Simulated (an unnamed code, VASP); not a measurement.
# CaFe2As2: VASP beside the unnamed code, part 2 of 3

Wanted: the spread between two codes on one cell, functional and k mesh.

VASP 6.6.1 and the unnamed code.

So far: Set-up; VASP: single point, LDA.

## (3) the unnamed code: single point, LDA

Level of this step: the unnamed code beside VASP: Kohn-Sham DFT, plane waves, LDA (unnamed code).

The unnamed code runs on its default PAW (the set named soft_2) files.

The same cell, functional (in two slightly different forms), mesh and smearing now go to the unnamed code, which takes its cutoff from its data sets.

Contents of input.yaml:

```yaml
crystal:
  lattice:
    - [0.0, 2.7476037344, 5.9011939204]
    - [2.7440008356, 0.0, 5.9011939204]
    - [2.7440008356, 2.7476037344, 0.0]
  atoms:
    - { symbol: As, position: [0.1237645, 0.1237645, 0.8762355] }
    - { symbol: As, position: [0.8762355, 0.8762355, 0.1237645] }
    - { symbol: Fe, position: [0.75, 0.75, 0.75], spin: 3.0 }
    - { symbol: Fe, position: [0.25, 0.25, 0.25], spin: -3.0 }
    - { symbol: Ca, position: [0.5, 0.5, 0.5] }
hamiltonian:
  xc: lda
  pseudopotentials: { kind: paw }
magnetization:
  spin_polarized: true
kpoints:
  mp_grid: { grid: [8, 8, 8] }
scf:
  occupations: { method: methfessel_paxton, width: 0.15 }
  n_extra_bands: 10
output:
  forces: true
  stress: true
  eigenvalues: true
```

The run is started by

```sh
$ dft run input.yaml --threads 2 --pin off --max-ram 4608MiB --backend cpu --events-out ev --progress --plain --runs-dir out
```

Numbers of over 12 decimals in the logs are rounded to 6 here.

The program printed:

```text
scf.n_extra_bands = 10 over 36 filled bands (N_el = 72.0): the run solves 46 bands
Engine: dft, aarch64-unknown-linux-gnu
Pseudopotentials: kind: paw
Pseudopotential: As, paw, valence charge 15, recommended cutoff 420 eV (normal), As.paw
Pseudopotential: Fe, paw, valence charge 16, recommended cutoff 420 eV (normal), Fe.paw
Pseudopotential: Ca, paw, valence charge 10, recommended cutoff 420 eV (normal), Ca.paw
Functional definition: SPW92
  exchange = slater_x
  correlation = pw_c
Crystal: 5 atoms, lattice volume = 88.983 Å³
Basis set: ecut = 420 eV, 1759 PW (Γ)
Bands: 46, of which v1, the nominal top of the filled ones, is band 36 counted from 1 (35 counted from 0)
Symmetry: 4 space group operations
Space group: F222 (ITA 22), of the structure as read, at distance tolerance 4.5e-5 Å
Magnetic group: BNS 69.525 (UNI 623), of the structure as read, at distance tolerance 4.5e-5 Å
k-points: 95 of 512 (time reversal used)
Non-local potential: As, projectors of the file, l = 0: 2, l = 1: 2, l = 2: 3, l = 3: 1
Non-local potential: Fe, projectors of the file, l = 0: 3, l = 1: 2, l = 2: 3, l = 3: 1
Non-local potential: Ca, projectors of the file, l = 0: 3, l = 1: 2, l = 2: 2
PAW form: soft (Blöchl's): semilocal exchange-correlation on the pseudo side does not see the compensation charge
PAW frozen core: As, regenerated for the run's functional, and the local potential with it (the file was generated under x = pbe(κ = 0.804, μ = 0.219515), c = pbe(β = 0.066725))
PAW frozen core: Fe, regenerated for the run's functional, and the local potential with it (the file was generated under x = pbe(κ = 0.804, μ = 0.219515), c = pbe(β = 0.066725))
PAW frozen core: Ca, regenerated for the run's functional, and the local potential with it (the file was generated under x = pbe(κ = 0.804, μ = 0.219515), c = pbe(β = 0.066725))
PAW one-centre angular grid: As, 590 points (default); XC on 64 Gauss nodes
PAW one-centre angular grid: Fe, 590 points (default); XC on 64 Gauss nodes
PAW one-centre angular grid: Ca, 110 points (default); XC on 64 Gauss nodes
Initial density: superposition of atomic densities (chi_scale 0.1, normalization cell, long waves kept (reshape's long-wave potential 0.02 eV rms))
Starting moments: Σ|m| = 6 μB on 2 of 5 sites
Starting magnetic order: antiferromagnet; an inversion exchanges its spin sublattices: spin-degenerate at every k-point
Initial wavefunctions: pseudopotential atomic-orbital guess
Functional: x = slater, c = lda
SCF iter   1: F=—  HF=-20161.144640 eV  |F-HF|=—  |Δ(HF+E_count)|=         —  Δρ=3.59e-2 (↑3.59e-2 ↓3.59e-2)  dr2=3.54e0  dr2_m=5.64e-1  M=-0.000 μB ∫|m|=4.882 μB  β_m=0.30  ethr=3.10e-3  ⟨swp⟩=7.7  Hψ=37056  notcnv=0
Mixer restart at iter 1: flushing history
preconditioner: auto → Kerker (q_TF=auto, 2.634 Å⁻¹)  [metal: Δε(μ)=0.008 eV  Ē_g=5.886 eV  σ=0.150 eV  W_gap=0.03  n_scr=32 (ndim 8)  ℏωp=20.8 eV  f_vac=0.000  D(μ)=8.70/eV (n_scr^D=118)]
spin=Collinear: Kerker preconditioning applied to the charge; magnetization (m = ρ↑ − ρ↓) channel mixes plain (no charge-response kernel on spin).
SCF iter   2: F=—  HF=-20161.096775 eV  |F-HF|=—  |Δ(HF+E_count)|=   4.79e-2  Δρ=3.12e-2 (↑3.12e-2 ↓3.12e-2)  dr2=1.62e0  dr2_m=5.73e-1  M=-0.000 μB ∫|m|=4.615 μB  β_m=0.65  ethr=3.10e-3  ⟨swp⟩=2.1  Hψ=11454  notcnv=0  defer=398
SCF iter   3: F=—  HF=-20162.268174 eV  |F-HF|=—  |Δ(HF+E_count)|=    1.17e0  Δρ=2.59e-2 (↑2.59e-2 ↓2.59e-2)  dr2=5.29e-1  dr2_m=4.74e-1  M=0.000 μB ∫|m|=3.917 μB  β_m=0.82  ethr=2.25e-3  ⟨swp⟩=3.1  Hψ=14384  notcnv=0  defer=398
SCF iter   4: F=—  HF=-20162.233394 eV  |F-HF|=—  |Δ(HF+E_count)|=   3.48e-2  Δρ=1.44e-2 (↑1.44e-2 ↓1.44e-2)  dr2=9.48e-1  dr2_m=1.49e-2  M=0.000 μB ∫|m|=3.712 μB  β_m=0.81  ethr=7.34e-4  ⟨swp⟩=2.4  Hψ=18258  notcnv=0  defer=522
SCF iter   5: F=—  HF=-20162.030939 eV  |F-HF|=—  |Δ(HF+E_count)|=   2.02e-1  Δρ=8.49e-3 (↑8.49e-3 ↓8.49e-3)  dr2=1.69e-1  dr2_m=1.61e-2  M=0.000 μB ∫|m|=3.513 μB  β_m=0.74  ethr=7.34e-4  ⟨swp⟩=3.0  Hψ=17350  notcnv=0  defer=522
SCF iter   6: F=—  HF=-20162.104909 eV  |F-HF|=—  |Δ(HF+E_count)|=   7.40e-2  Δρ=4.13e-3 (↑4.13e-3 ↓4.13e-3)  dr2=2.43e-2  dr2_m=7.63e-3  M=-0.000 μB ∫|m|=3.709 μB  β_m=0.87  ethr=2.35e-4  ⟨swp⟩=2.9  Hψ=16285  notcnv=0  defer=524
SCF iter   7: F=—  HF=-20162.111000 eV  |F-HF|=—  |Δ(HF+E_count)|=   6.09e-3  Δρ=2.21e-3 (↑2.21e-3 ↓2.21e-3)  dr2=2.31e-2  dr2_m=1.76e-5  M=-0.000 μB ∫|m|=3.860 μB  β_m=0.78  ethr=3.38e-5  ⟨swp⟩=2.0  Hψ=16445  notcnv=0  defer=526
SCF iter   8: F=—  HF=-20162.111715 eV  |F-HF|=—  |Δ(HF+E_count)|=   7.14e-4  Δρ=2.39e-3 (↑2.39e-3 ↓2.39e-3)  dr2=2.31e-2  dr2_m=1.83e-4  M=-0.000 μB ∫|m|=3.868 μB  β_m=0.76  ethr=3.21e-5  ⟨swp⟩=1.1  Hψ=9666  notcnv=0  defer=500
SCF iter   9: F=—  HF=-20162.110111 eV  |F-HF|=—  |Δ(HF+E_count)|=   1.60e-3  Δρ=3.89e-4 (↑3.49e-4 ↓3.89e-4)  dr2=5.76e-4  dr2_m=8.13e-7  M=-0.001 μB ∫|m|=3.870 μB  β_m=0.72  ethr=3.20e-5  ⟨swp⟩=2.0  Hψ=10185  notcnv=0  defer=500
[...]
Mixer restart at iter 11: flushing history
iteration 11: the input's own smearing fills from here on; a Gaussian of 0.15 eV has filled iterations ahead of it
SCF iter  12: F=—  HF=-20162.067901 eV  |F-HF|=—  |Δ(HF+E_count)|=   1.57e-4  S|Δr|=    0.00e0  Δρ=1.82e-3 (↑1.82e-3 ↓7.99e-4)  dr2=5.63e-3  dr2_m=3.28e-4  M=-0.022 μB ∫|m|=3.883 μB  β_m=0.26  ethr=3.40e-8  ⟨swp⟩=3.0  Hψ=17297  notcnv=0  defer=492  recentre
SCF iter  13: F=—  HF=-20162.067770 eV  |F-HF|=—  |Δ(HF+E_count)|=   1.31e-4  S|Δr|=    0.00e0  Δρ=1.56e-3 (↑1.56e-3 ↓1.33e-3)  dr2=6.58e-3  dr2_m=5.00e-4  M=0.028 μB ∫|m|=3.874 μB  β_m=0.22  ethr=3.40e-8  ⟨swp⟩=3.0  Hψ=16758  notcnv=0  defer=476
SCF iter  14: F=—  HF=-20162.067615 eV  |F-HF|=—  |Δ(HF+E_count)|=   1.56e-4  S|Δr|=    0.00e0  Δρ=2.75e-4 (↑2.75e-4 ↓2.68e-4)  dr2=3.70e-4  dr2_m=2.14e-5  M=-0.004 μB ∫|m|=3.876 μB  β_m=0.15  ethr=3.40e-8  ⟨swp⟩=2.0  Hψ=15249  notcnv=0  defer=470
SCF iter  15: F=—  HF=-20162.067586 eV  |F-HF|=—  |Δ(HF+E_count)|=   2.85e-5  S|Δr|=    0.00e0  Δρ=1.35e-4 (↑1.35e-4 ↓1.08e-4)  dr2=6.67e-5  dr2_m=6.15e-6  M=-0.001 μB ∫|m|=3.879 μB  β_m=0.45  ethr=3.40e-8  ⟨swp⟩=2.0  Hψ=10665  notcnv=0  defer=470
SCF iter  16: F=—  HF=-20162.067576 eV  |F-HF|=—  |Δ(HF+E_count)|=   1.01e-5  S|Δr|=    0.00e0  Δρ=8.11e-5 (↑8.11e-5 ↓7.03e-5)  dr2=5.53e-6  dr2_m=3.99e-6  M=-0.000 μB ∫|m|=3.882 μB  β_m=0.81  ethr=3.40e-8  ⟨swp⟩=2.0  Hψ=10719  notcnv=0  defer=470
SCF iter  17: F=—  HF=-20162.067577 eV  |F-HF|=—  |Δ(HF+E_count)|=   1.52e-6  S|Δr|=    0.00e0  Δρ=5.11e-5 (↑4.60e-5 ↓5.11e-5)  dr2=4.56e-6  dr2_m=7.09e-7  M=0.000 μB ∫|m|=3.887 μB  β_m=0.91  ethr=7.68e-9  ⟨swp⟩=2.0  Hψ=14118  notcnv=0  defer=470
SCF iter  18: F=—  HF=-20162.067578 eV  |F-HF|=—  |Δ(HF+E_count)|=   4.65e-7  S|Δr|=    0.00e0  Δρ=2.66e-5 (↑2.04e-5 ↓2.66e-5)  dr2=1.95e-6  dr2_m=9.73e-8  M=-0.000 μB ∫|m|=3.889 μB  β_m=0.75  ethr=6.33e-9  ⟨swp⟩=2.0  Hψ=13459  notcnv=0  defer=470
SCF iter  19: F=—  HF=-20162.067577 eV  |F-HF|=—  |Δ(HF+E_count)|=   6.25e-7  S|Δr|=    0.00e0  Δρ=2.04e-5 (↑2.04e-5 ↓2.03e-5)  dr2=1.80e-6  dr2_m=3.82e-8  M=-0.000 μB ∫|m|=3.889 μB  β_m=0.88  ethr=2.71e-9  ⟨swp⟩=2.0  Hψ=12012  notcnv=0  defer=470
SCF iter  20: F=-20162.067577 eV  HF=-20162.067577 eV  |F-HF|=7.35e-8  |Δ(HF+E_count)|=   1.31e-7  S|Δr|=    0.00e0  Δρ=6.28e-6 (↑3.67e-6 ↓6.28e-6)  dr2=7.55e-8  dr2_m=6.14e-9  M=-0.000 μB ∫|m|=3.889 μB  ethr=1.39e-10  ⟨swp⟩=9.2  Hψ=34121  notcnv=0
SCF 1 converged in 20 iterations: F = -20162.067577 eV  dr2 = 7.55e-8
  greatest PAW one-centre occupation: 1.003 electrons in one spin orbital (limit 2), on the Fe atom at site 3 (counted from 0), in its partial waves of l = 1
this state was not tested for a lower state beside it, because cold or Methfessel-Paxton smearing, or corrected tetrahedra, fill the levels in a way that the test cannot read (fill_not_monotonic; see scf.lower_state_search)
SCF converged after 20 iterations
Magnetization: -0.0001 μB (36.0000 up, 36.0000 down)
Absolute magnetization: 3.8932 μB (∫|ρ↑−ρ↓|, with the PAW one-centre terms)
Spin contamination: 1.4074 ħ² per cell (⟨S²⟩ above its minimum at these occupations)
Per-site moments (μB) at R_I (Å): [(-5.82348959607358e-7, 1.009527), (-5.823489596246787e-7, 1.009527), (1.759127, 1.009527), (-1.759204, 1.009527), (-5.657410982215156e-7, 1.282287)]
Free energy (F): -20162.067577 eV
Harris-Foulkes:  -20162.067577 eV  (|F-HF|=7.35e-8)
Internal energy: -20162.058240 eV  (E = F + TS)
E sigma→0 (E₀):  -20162.065243 eV
Entropy (-TS):   -0.009337 eV (-1.867 meV/atom)
Fermi energy:    12.311403 eV
--- Per-component energies (eV) ---
  E_band       = -1120.058045
  E_kinetic    = 1188.307527
  E_local      = -10082.164005  (includes V_loc(G=0)·N_el)
  E_nonlocal   = -812.943103
  E_hartree    = 4717.205378
  E_xc         = -527.068642
  E_vxc        = -631.976810  (∫ρ·V_xc dr)
  E_paw        = -6938.644511  (= ΣΔE_a)
  E_vpaw       = -215.708566  (= ΣTr[D̂ρ^β])
  E_aug_tail   = 0.001698  (compensation charges beyond the density's cutoff)
  E_ewald      = -7711.989280
  E_core_change = 5.236697  (= ΣΔE_core)
  E_smearing   = -0.009337  (= −TS)
  E_closure    = 0.000000  (closes the sum)
  Σ components = -20162.067577   (vs F -20162.067577, Δ=0.00e0)
--- Forces (eV/Å), atoms counted from 1 ---
  atom   1  As    -0.00000000     0.00000000     2.28787643
  atom   2  As     0.00000000    -0.00000000    -2.28787643
  atom   3  Fe     0.00000000    -0.00000000     0.00000000
  atom   4  Fe    -0.00000000     0.00000000     0.00000000
  atom   5  Ca    -0.00000000     0.00000000     0.00000000
  max |Σ_I F_I| component: 2.12e-22 eV/Å
--- Stress (GPa, compression-positive) ---
      -10.554389       0.000000      -0.000000
        0.000000     -10.688738       0.000000
       -0.000000       0.000000     -13.968172
  P = ⅓ Tr σ = -11.7371 GPa (-117.371 kbar)
--- Band table (eV; the first three rows and the last of 190) ---
  k-point 0 ↑: bands = [... 32 lower, 11.8905, 12.0986, 12.0994, 12.3016, 12.9126, 13.0389, 13.9507, 13.9515, ... 6 higher]
  k-point 1 ↑: bands = [... 32 lower, 11.6817, 11.9656, 12.0152, 12.2941, 12.7431, 13.0750, 13.7491, 13.9390, ... 6 higher]
  k-point 2 ↑: bands = [... 32 lower, 11.3005, 11.7810, 11.8249, 12.2488, 12.5188, 13.0987, 13.5880, 14.3919, ... 6 higher]
  k-point 94 ↓: bands = [... 32 lower, 10.9626, 12.1889, 12.1900, 12.3751, 12.4868, 13.0405, 13.7217, 14.4146, ... 6 higher]
```

Run time: 71 s. Hardware: 2 threads of Arm Neoverse V2, shared host; peak memory 0.71 GiB; 2.4 min of CPU time.

The run ends at a pressure of -11.74 GPa, with forces up to 2.3 eV/Å.

## (4) Side by side

Known differences besides the PAW data sets themselves: the two LDA forms differ slightly; the data sets hold 72 valence electrons in the unnamed code (default PAW (the set named soft_2) files) and 36 in VASP; the cutoff is 420 eV in the unnamed code and 400 eV in VASP; the unnamed code makes its cores anew for this functional, VASP keeps those of its LDA data sets; site moments are counted in spheres of each program's own size. Total energies have different zeros and are not compared.

Compared:

```
          quantity  unnamed   VASP  difference
    pressure (GPa)  -11.74  -12.44       +0.70
moment on Fe4 (μB)   -1.76   -1.60       -0.16
moment on Fe3 (μB)    1.76    1.60       +0.16
```

Forces (eV/Å; atoms numbered as in POSCAR):

```
atom       unnamed x, y, z          VASP x, y, z
 As1   0.000, 0.000, 2.288   0.000, 0.000, 2.403
 As2  0.000, 0.000, -2.288  0.000, 0.000, -2.403
 Fe3   0.000, 0.000, 0.000   0.000, 0.000, 0.000
 Fe4   0.000, 0.000, 0.000   0.000, 0.000, 0.000
 Ca5   0.000, 0.000, 0.000   0.000, 0.000, 0.000
```

The forces differ by 42 meV/Å r.m.s., which is 4.8 % of the r.m.s. force of 0.88 eV/Å (both taken over all components).

## (5) What moves the difference

The difference is large enough to ask for its cause, so further runs change the set-up of one program at a time, as the table lists.

```
                                                           run  r.m.s. force difference (% of the r.m.s. force)
                                                      as above                                              4.8
cores kept as stored, as VASP does, whose cores stay as stored                                              4.9
                      unnamed's larger PAW set (cutoff 950 eV)                                              4.9
                   norm-conserving potentials (cutoff 1225 eV)                                               10
```

Wall times of the further runs, in the table's order: the unnamed code 73 s, the unnamed code 4.8 min and the unnamed code 3.1 min, on 2 threads of Arm Neoverse V2, shared host.

## (6) VASP: single point, PBE

A single point gives forces, pressure and levels at one fixed geometry, so differences don't come from the geometry; what else differs is listed under the comparison.

Contents of INCAR:

```
SYSTEM = CaFe2As2
PREC = Accurate
ENCUT = 400
EDIFF = 1E-06
NELM = 150
ISMEAR = 1
SIGMA = 0.15
LREAL = .FALSE.
ALGO = Normal
GGA = PE
NBANDS = 26
ISPIN = 2
MAGMOM = 0 0 3 -3 0
LMAXMIX = 4
LORBIT = 11
LWAVE = .FALSE.
LCHARG = .FALSE.
KPAR = 4
```

Contents of POSCAR:

```
CaFe2As2
1.0
    0.0000000000      2.7476037344      5.9011939204
    2.7440008356      0.0000000000      5.9011939204
    2.7440008356      2.7476037344      0.0000000000
As Fe Ca
2 2 1
Direct
    0.1237645000      0.1237645000      0.8762355000
    0.8762355000      0.8762355000      0.1237645000
    0.7500000000      0.7500000000      0.7500000000
    0.2500000000      0.2500000000      0.2500000000
    0.5000000000      0.5000000000      0.5000000000
```

Contents of KPOINTS:

```
Automatic mesh
0
Gamma
8 8 8
0 0 0
```

PAW data sets: As, Fe and Ca_sv (PBE family, release 64).

The run is started by

```sh
$ mpirun -np 4 vasp_std
```

The program printed:

```text
[banner, memory and clock lines left out]
running    4 mpi-ranks, on    1 nodes
[...]
LDA part: xc-table for (Slater+PW92), standard interpolation
 POSCAR, INCAR and KPOINTS ok, starting setup
[...]
entering main loop
       N       E                     dE             d eps       ncg     rms          rms(c)
DAV:   1     0.249857238019E+03    0.24986E+03   -0.13585E+04  9880   0.115E+03
DAV:   2    -0.137205658156E+02   -0.26358E+03   -0.25450E+03  9882   0.329E+02
DAV:   3    -0.326498111089E+02   -0.18929E+02   -0.18310E+02 16192   0.887E+01
DAV:   4    -0.335474586168E+02   -0.89765E+00   -0.88731E+00 14648   0.175E+01
[...]
DAV:  14    -0.299542842435E+02   -0.11406E-05   -0.92123E-05 15626   0.691E-02    0.260E-02
DAV:  15    -0.299542897124E+02   -0.54689E-05   -0.24892E-05 15278   0.426E-02    0.863E-03
DAV:  16    -0.299542906445E+02   -0.93215E-06   -0.53975E-06 11788   0.177E-02
   1 F= -.29954291E+02 E0= -.29951522E+02  d E =-.830651E-02  mag=    -0.0000
```

Parts of OUTCAR (step 6):

```text
  Total       -0.7240630     -0.8034653     -2.8145728      0.0000000      0.0000000      0.0000000
  in kB      -13.0370309    -14.4667006    -50.6774606      0.0000000      0.0000000      0.0000000
  external PRESSURE =     -26.0603973 kB  Pullay stress =       0.0000000 kB

 POSITION                                       TOTAL-FORCE (eV/Angst)
 -----------------------------------------------------------------------------------
      2.74400      2.74760      1.46072         0.000000      0.000000      1.659027
      2.74400      2.74760     10.34167         0.000000      0.000000     -1.659027
      4.11600      4.12141      8.85179         0.000000     -0.000000     -0.000000
      1.37200      1.37380      2.95060        -0.000000      0.000000     -0.000000
      2.74400      2.74760      5.90119         0.000000      0.000000      0.000000
 -----------------------------------------------------------------------------------
    total drift:                               -0.000000     -0.000000      0.000000

  FREE ENERGIE OF THE ION-ELECTRON SYSTEM (eV)
  ---------------------------------------------------
  free  energy   TOTEN  =       -29.9542906445 eV

  energy  without entropy=      -29.9459841378  energy(sigma->0) =      -29.95152181

 magnetization (x)
# of ion       s       p       d       tot
------------------------------------------
    1        0.000   0.000   0.000   0.000
    2        0.000   0.000   0.000   0.000
    3        0.028   0.040   2.014   2.081
    4       -0.028  -0.040  -2.014  -2.081
    5        0.000   0.000   0.000   0.000
--------------------------------------------------
tot          0.000   0.000   0.000   0.000

[... 2 parts as in an earlier step ...]

[... 1 further part left out ...]
[key lines of the parts left out:]
E-fermi :   5.5110
```

The run ends at a pressure of -2.61 GPa, with forces up to 1.7 eV/Å.

## (7) the unnamed code: single point, PBE

The same cell, functional, mesh and smearing now go to the unnamed code, which takes its cutoff from its data sets.

Edit input.yaml of step 3 so:

```diff
@@ -12,3 +12,3 @@
 hamiltonian:
-  xc: lda
+  xc: pbe
   pseudopotentials: { kind: paw }
```

The run is started by

```sh
$ dft run input.yaml --threads 2 --pin off --max-ram 4608MiB --backend cpu --events-out ev --progress --plain --runs-dir out
```

The program printed:

```text
[...]
Crystal: 5 atoms, lattice volume = 88.983 Å³
Basis set: ecut = 420 eV, 1759 PW (Γ), exchange–correlation on 90×90×54 points (8 copies of the dense FFT grid, shifted against one another)
Bands: 46, of which v1, the nominal top of the filled ones, is band 36 counted from 1 (35 counted from 0)
Symmetry: 4 space group operations
[...]
k-point 1 ↑: bands = [... 32 lower, 11.9342, 12.2997, 12.3696, 12.6229, 13.1876, 13.5056, 14.1671, 14.3812, ... 6 higher]
  k-point 2 ↑: bands = [... 32 lower, 11.4897, 12.0799, 12.1917, 12.6420, 12.9727, 13.5272, 14.0058, 14.8100, ... 6 higher]
  k-point 94 ↓: bands = [... 32 lower, 11.2218, 12.4810, 12.4823, 12.7050, 12.8957, 13.4772, 14.1679, 14.8279, ... 6 higher]
[key lines of the parts left out:]
SCF converged after 20 iterations
Magnetization: -0.0000 μB (36.0000 up, 36.0000 down)
Free energy (F): -20492.266759 eV
Fermi energy:    12.733331 eV
P = ⅓ Tr σ = -2.6893 GPa (-26.893 kbar)
```

Run time: 72 s. Hardware: 2 threads; peak memory 0.73 GiB.

The run ends at a pressure of -2.69 GPa, with forces up to 1.7 eV/Å.

## (8) Differences

What differs besides the data sets and the points named for the pairs above, as far as they apply: VASP leaves aspherical gradient terms in its spheres out (LASPH is not set), the unnamed code keeps them. Total energies have different zeros and are not compared.

Compared:

```
          quantity  unnamed  VASP  difference
    pressure (GPa)   -2.69  -2.61       -0.08
moment on Fe4 (μB)   -2.04  -2.08       +0.04
moment on Fe3 (μB)    2.04   2.08       -0.04
```

Forces (eV/Å; atoms numbered as in POSCAR):

```
atom       unnamed x, y, z          VASP x, y, z
 As1   0.000, 0.000, 1.669   0.000, 0.000, 1.659
 As2  0.000, 0.000, -1.669  0.000, 0.000, -1.659
 Fe3   0.000, 0.000, 0.000   0.000, 0.000, 0.000
 Fe4   0.000, 0.000, 0.000   0.000, 0.000, 0.000
 Ca5   0.000, 0.000, 0.000   0.000, 0.000, 0.000
```

The forces differ by 3.8 meV/Å r.m.s., which is 0.6 % of the r.m.s. force of 0.61 eV/Å (both taken over all components). The unnamed code's pressure holds a Pulay correction of 0.03 GPa; VASP's holds none.

(Continued in part 3 of 3.)

[Lines on the potential files, build, host, timing and source positions are cut from VASP's logs without a mark.]

[Logs are printed without paths, hosts, clocks, repeated set-up lines and the standing remarks that a program may print on its own settings, such as how far it seeks lower states.]

[Hosts, paths, dates, database ids (printed as entryN), source tags and the programs' standing remarks are cut or masked in the printed files.]
